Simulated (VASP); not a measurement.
# BaNa4O3 (P-3m1) in VASP: notebook, part 2 of 2

VASP 6.6.1. Earlier steps stand in the parts before.

## Step 3: Relaxation of cell and atoms, PBE

This run uses another cell than the first one, of 16.17 Å³/atom.

INCAR

```
ALGO = Normal
EDIFF = 1E-7
EDIFFG = -0.08
ENCUT = 600
GGA = PE
GGA_COMPAT = False
IBRION = 2
ISIF = 3
ISMEAR = 0
LASPH = True
LCHARG = False
LREAL = False
LWAVE = False
NELM = 120
NELMIN = 4
NSW = 36
PREC = Accurate
SIGMA = 0.15
```

KPOINTS

```
k-points
0
Gamma
  4 4 1
```

POSCAR

```
BaNa4O3
1.0
    3.4368261500      0.0000000000      0.0000000000
   -1.7184130800      2.9763787600      0.0000000000
    0.0000000000      0.0000000000     12.6447525000
Na Ba O
4 1 3
Direct
    0.3333333300      0.6666666700      0.8739230000
    0.3333333300      0.6666666700      0.3764269900
    0.6666666700      0.3333333300      0.1260770000
    0.6666666700      0.3333333300      0.6235730100
    0.0000000000      0.0000000000      0.0000000000
    0.0000000000      0.0000000000      0.5000000000
    0.0000000000      0.0000000000      0.2528629900
    0.0000000000      0.0000000000      0.7471370100
```

Potentials or basis: VASP PAW PBE potentials, release 64 (Na_pv, Ba_sv, O).

Command:

```bash
$ cat potpaw_PBE.64/Na_pv/POTCAR potpaw_PBE.64/Ba_sv/POTCAR potpaw_PBE.64/O/POTCAR > POTCAR
$ mpirun -np 1 vasp_std > vasp.out
```

OUTCAR:

```text
EDIFF = 1E-7
   EDIFFG = -0.08
   ENCUT = 600
   GGA = PE
   IBRION = 2
   ISIF = 3
   ISMEAR = 0
   LASPH = True
   LREAL = False
   NELM = 120
   NELMIN = 4
   NSW = 36
   PREC = Accurate

 ion  position               nearest neighbor table
   1  0.333  0.667  0.874-   5 2.55   5 2.55   5 2.55
   2  0.333  0.667  0.376-
   3  0.667  0.333  0.126-   5 2.55   5 2.55   5 2.55
   4  0.667  0.333  0.624-
   5  0.000  0.000  0.000-   1 2.55   3 2.55   3 2.55   1 2.55   3 2.55   1 2.55   7 3.20   8 3.20

   6  0.000  0.000  0.500-
   7  0.000  0.000  0.253-   5 3.20
   8  0.000  0.000  0.747-   5 3.20

  LATTYP: Found a hexagonal cell.
 ALAT       =     3.4368261500
 C/A-ratio  =     3.6791946837

  Lattice vectors:

 A1 = (   3.4368261500,   0.0000000000,   0.0000000000)
 A2 = (  -1.7184130800,   2.9763787600,   0.0000000000)
 A3 = (   0.0000000000,   0.0000000000,  12.6447525000)

Analysis of symmetry for initial positions (statically):
=====================================================================
 Subroutine PRICEL returns:
 Original cell was already a primitive cell.

 Routine SETGRP: Setting up the symmetry group for a
 hexagonal supercell.

 Subroutine GETGRP returns: Found 12 space group operations
 (whereof 12 operations were pure point group operations)
 out of a pool of 24 trial point group operations.

The static configuration has the point symmetry D_3d.

Analysis of symmetry for dynamics (positions and initial velocities):
=====================================================================
 Subroutine PRICEL returns:
 Original cell was already a primitive cell.

 Routine SETGRP: Setting up the symmetry group for a
 hexagonal supercell.

 Subroutine GETGRP returns: Found 12 space group operations
 (whereof 12 operations were pure point group operations)
 out of a pool of 24 trial point group operations.

The dynamic configuration has the point symmetry D_3d.

 Subroutine INISYM returns: Found 12 space group operations
 (whereof 12 operations are pure point group operations),
 and found     1 'primitive' translations

----------------------------------------------------------------------------------------

                                     Primitive cell

  volume of cell :     129.3469

  direct lattice vectors                    reciprocal lattice vectors
     3.436826150  0.000000000  0.000000000     0.290966129  0.167989373  0.000000000
    -1.718413080  2.976378760  0.000000000     0.000000000  0.335978745  0.000000000
     0.000000000  0.000000000 12.644752500     0.000000000  0.000000000  0.079084189

  length of vectors
     3.436826150  3.436826157 12.644752500     0.335978746  0.335978745  0.079084189

  position of ions in fractional coordinates (direct lattice)
     0.333333330  0.666666670  0.873923000
     0.333333330  0.666666670  0.376426990
     0.666666670  0.333333330  0.126077000
     0.666666670  0.333333330  0.623573010
     0.000000000  0.000000000  0.000000000
     0.000000000  0.000000000  0.500000000
     0.000000000  0.000000000  0.252862990
     0.000000000  0.000000000  0.747137010

  ion indices of the primitive-cell ions
   primitive index   ion index
                 1           1
                 2           2
                 3           3
                 4           4
                 5           5
                 6           6
                 7           7
                 8           8

----------------------------------------------------------------------------------------

 KPOINTS: k-points

Automatic generation of k-mesh.
 Grid dimensions read from file:
 generate k-points for:    4    4    1

 Generating k-lattice:

  Cartesian coordinates                     Fractional coordinates (reciprocal lattice)
     0.072741532  0.041997343  0.000000000     0.250000000  0.000000000  0.000000000
     0.000000000  0.083994686  0.000000000     0.000000000  0.250000000  0.000000000
     0.000000000  0.000000000  0.079084189     0.000000000  0.000000000  1.000000000

  Length of vectors
     0.083994686  0.083994686  0.079084189

  Shift w.r.t. Gamma in fractional coordinates (k-lattice)
     0.000000000  0.000000000  0.000000000

 Subroutine IBZKPT returns following result:
 ===========================================

 Found      4 irreducible k-points:

 Following reciprocal coordinates:
            Coordinates               Weight
  0.000000  0.000000  0.000000      1.000000
  0.250000  0.000000  0.000000      6.000000
  0.500000  0.000000  0.000000      3.000000
  0.250000  0.250000  0.000000      6.000000
   k-points           NKPTS =      4   k-points in BZ     NKDIM =      4   number of bands    NBANDS=     33
   number of dos      NEDOS =    301   number of ions     NIONS =      8
   total plane-waves  NPLWV =  84672
   dimension x,y,z NGX =    28 NGY =   28 NGZ =  108
   dimension x,y,z NGXF=    56 NGYF=   56 NGZF=  216
   ions per type =               4   1   3
   NGX,Y,Z   is equivalent  to a cutoff of  13.54, 13.54, 14.20 a.u.
   NGXF,Y,Z  is equivalent  to a cutoff of  27.09, 27.09, 28.40 a.u.
 SYSTEM =  unknown system
   PREC   = accura    normal or accurate (medium, high low for compatibility)
   ISTART =      0    job   : 0-new  1-cont  2-samecut
   ICHARG =      2    charge: 1-file 2-atom 10-const
   ISPIN  =      1    spin polarized calculation?
   LNONCOLLINEAR =      F non collinear calculations
   LSORBIT =      F    spin-orbit coupling
   LASPH  =      T    aspherical Exc in radial PAW
   ENCUT  =  600.0 eV  44.10 Ry    6.64 a.u.   6.86  6.86 25.25*2*pi/ulx,y,z
   NELM   =    120;   NELMIN=  4; NELMDL= -5     # of ELM steps
   EDIFF  = 0.1E-06   stopping-criterion for ELM
   LREAL  =      F    real-space projection
   EDIFFG = -.8E-01   stopping-criterion for IOM
   NSW    =     36    number of steps for IOM
   IBRION =      2    ionic relax: 0-MD 1-quasi-New 2-CG
   NFREE  =      1    steps in history (QN), initial steepest desc. (CG)
   ISIF   =      3    stress and relaxation
   ISYM   =      2    0-nonsym 1-usesym 2-fastsym
   POTIM  = 0.5000    time-step for ionic-motion
   TEBEG  =    0.0;   TEEND  =   0.0 temperature during run
   PSTRESS=    0.0 pullay stress
   NELECT =      56.0000    total number of electrons
   NUPDOWN=      -1.0000    fix difference up-down
   EMIN   =  10.00;   EMAX   =-10.00  energy-range for DOS
   EFERMI =   0.00;   METHOD = LEGACY
   ISMEAR =     0;   SIGMA  =   0.15  broadening in eV -4-tet -1-fermi 0-gaus
   EFERMI_NEDOS =   21; number of points for ismear=-14 and -15
   IALGO  =     38    algorithm
   IMIX   =      4    mixing-type and parameters
     AMIX     =   0.40;   BMIX     =  1.00
     AMIX_MAG =   1.60;   BMIX_MAG =  1.00
  volume/ion in A,a.u.               =      16.17       109.11
  Fermi-wavevector in a.u.,A,eV,Ry     =   1.238470  2.340369 20.868722  1.533808
  Thomas-Fermi vector in A             =   2.372994
   LORBIT       =      0    0 simple, 1 ext, 2 COOP (PROOUT), +10 PAW based schemes
   GGA     = PE    functional components
   LHFCALC =     F    Hartree Fock is set to
   AEXX    =    0.0000 exact exchange contribution
   IVDW    =     0    specifies the selected vdW correction
   LEPSILON=     F    determine dielectric tensor
   LRPA    =     F    only Hartree local field effects (RPA)
 conjugate gradient relaxation of ions
 non-spin polarized calculation
 Gauss-broadening in eV      SIGMA  =   0.15
  energy-cutoff  :      600.00
  volume of cell :      129.35
 maximum number of plane-waves:      4366
 NGX is ok and might be reduce to    28
   NGX = 13   NGY = 13   NGZ = 51

--------------------------------------- Ionic step        1  -------------------------------------------

 number of electron      55.9999994 magnetization

 Free energy of the ion-electron system (eV)
  ---------------------------------------------------
  ext. energy  EPLUGINS =         0.00000000
  ---------------------------------------------------
  free energy    TOTEN  =       -20.19449598 eV

  energy without entropy =      -19.99515608  energy(sigma->0) =      -20.09482603

 E-fermi :   1.1417     XC(G=0):  -9.1632

 val. band max:        1.1247050857   @ k =   0.2500   0.2500   0.0000
 cond. band min:       1.1829822169   @ k =   0.2500   0.0000   0.0000
 fundamental gap:      0.0582771312
 Fermi energy:         1.1416949956
[... 415 lines left out ...]
     32       2.9780      0.00000
     33       4.6524      0.00000

[... ionic steps 4 to 19 ...]

--------------------------------------- Ionic step       20  -------------------------------------------

 number of electron      56.0000011 magnetization

------------------------ aborting loop because EDIFF is reached ----------------------------------------
[... 79 lines left out ...]
--------------------------------------- Ionic step       22  -------------------------------------------

 number of electron      56.0000013 magnetization

 Free energy of the ion-electron system (eV)
  ---------------------------------------------------
  ext. energy  EPLUGINS =         0.00000000
  ---------------------------------------------------
  free energy    TOTEN  =       -30.58808521 eV

  energy without entropy =      -30.52017301  energy(sigma->0) =      -30.55412911

 E-fermi :   0.5196     XC(G=0):  -7.9208

 val. band max:        0.4661486313   @ k =   0.5000   0.0000   0.0000
 cond. band min:       0.8818573825   @ k =   0.2500   0.0000   0.0000
 fundamental gap:      0.4157087512
 Fermi energy:         0.5196270932
[... 177 lines left out ...]
  FREE ENERGIE OF THE ION-ELECTRON SYSTEM (eV)
  ---------------------------------------------------
  free  energy   TOTEN  =       -30.5880852099 eV

  energy  without entropy=      -30.5201730142  energy(sigma->0) =      -30.55412911

 reached required accuracy - stopping structural energy minimisation
```

It took 11 min on 1 thread of Intel Xeon (Emerald Rapids), shared host; peak memory 0.3 GiB.

What came out:

| Property | Result |
| --- | --- |
| Free energy | -30.5881 eV |
| Relaxed volume | 20.92 Å³/atom |
| Relaxed cell | a = 3.848 Å, b = 3.848 Å, c = 13.047 Å, α = 90.00°, β = 90.00°, γ = 120.00° |
| Space group after relaxing (to 0.1 Å) | P-3m1 (No. 164) |
| Energy gained by relaxing | 1299.2 meV/atom |
| Ionic steps | 22 |
| Pressure after relaxing | 0.0 GPa |
| Largest force after relaxing | 0.059 eV/Å |
| Band gap on the k mesh | zero (bands 28 and 29 overlap by 0.19 eV) |

Forces in eV/Å, atoms in the order of the input:
```
Na   0.000  0.000  0.016
Na   0.000  0.000  0.038
Na   0.000  0.000 -0.016
Na   0.000  0.000 -0.038
Ba   0.000  0.000  0.000
O    0.000  0.000  0.000
O    0.000  0.000  0.059
O    0.000  0.000 -0.059
```

The path:
| step | energy change (eV) | largest force (eV/Å) | pressure (GPa) | volume (Å³) |
| --- | --- | --- | --- | --- |
| 1 | 0.0000 | 6.1509 | 9.55 | 129.35 |
| 2 | -4.5073 | 3.9061 | 0.95 | 148.02 |
| 3 | -7.6232 | 1.6101 | -4.10 | 178.24 |
| 4 | -7.9285 | 1.4184 | -5.21 | 188.94 |
| 5 | -9.0762 | 0.7841 | -2.47 | 165.86 |
| 6 | -9.2885 | 0.9527 | 1.33 | 151.22 |
| 7 | -9.3012 | 0.9110 | 0.40 | 154.01 |
| 8 | -9.6025 | 0.8533 | 0.67 | 151.10 |
| 9 | -9.9142 | 0.6777 | 1.65 | 145.27 |
| 10 | -10.1604 | 0.5438 | 0.74 | 148.96 |
| 11 | -10.2808 | 0.2622 | 0.01 | 153.82 |
| 12 | -10.2810 | 0.2756 | 0.02 | 153.63 |
| 13 | -10.3036 | 0.2280 | -0.19 | 154.66 |
| 14 | -10.3050 | 0.2328 | -0.24 | 154.98 |
| 15 | -10.3170 | 0.1650 | 0.29 | 154.18 |
| 16 | -10.3177 | 0.1447 | 0.46 | 153.94 |
| 17 | -10.3306 | 0.1058 | 0.28 | 155.70 |
| 18 | -10.3458 | 0.2730 | -0.08 | 159.96 |
| 19 | -10.3600 | 0.1508 | 0.00 | 161.16 |
| 20 | -10.3720 | 0.1172 | 0.23 | 163.47 |
| 21 | -10.3794 | 0.0992 | 0.15 | 164.44 |
| 22 | -10.3936 | 0.0588 | -0.04 | 167.34 |

Final structure:
```
Na Ba O
1.0
     3.84837    0.00000    0.00000
    -1.92419    3.33279    0.00000
     0.00000    0.00000   13.04727
Na Ba O
4 1 3
Cartesian
  0.0000 2.2219 10.0676
  0.0000 2.2219 5.6337
  1.9242 1.1109 2.9796
  1.9242 1.1109 7.4135
  0.0000 0.0000 0.0000
  0.0000 0.0000 6.5236
  -1.9242 3.3328 2.3802
  0.0000 0.0000 10.6670
```

Caveat: the k points lie up to 0.48 Å⁻¹ apart in the final cell; the volume moved by over 15 % at a fixed basis, so the end points are rough; semilocal functionals underestimate gaps, and a narrow one can read as zero; spin-orbit coupling is left out, which moves the levels of the heavy elements; the relaxation stopped at a loose force limit of 0.08 eV/Å, so its end isn't a converged minimum.

The gap in the log of VASP goes by the Fermi energy; the results here count the filled bands.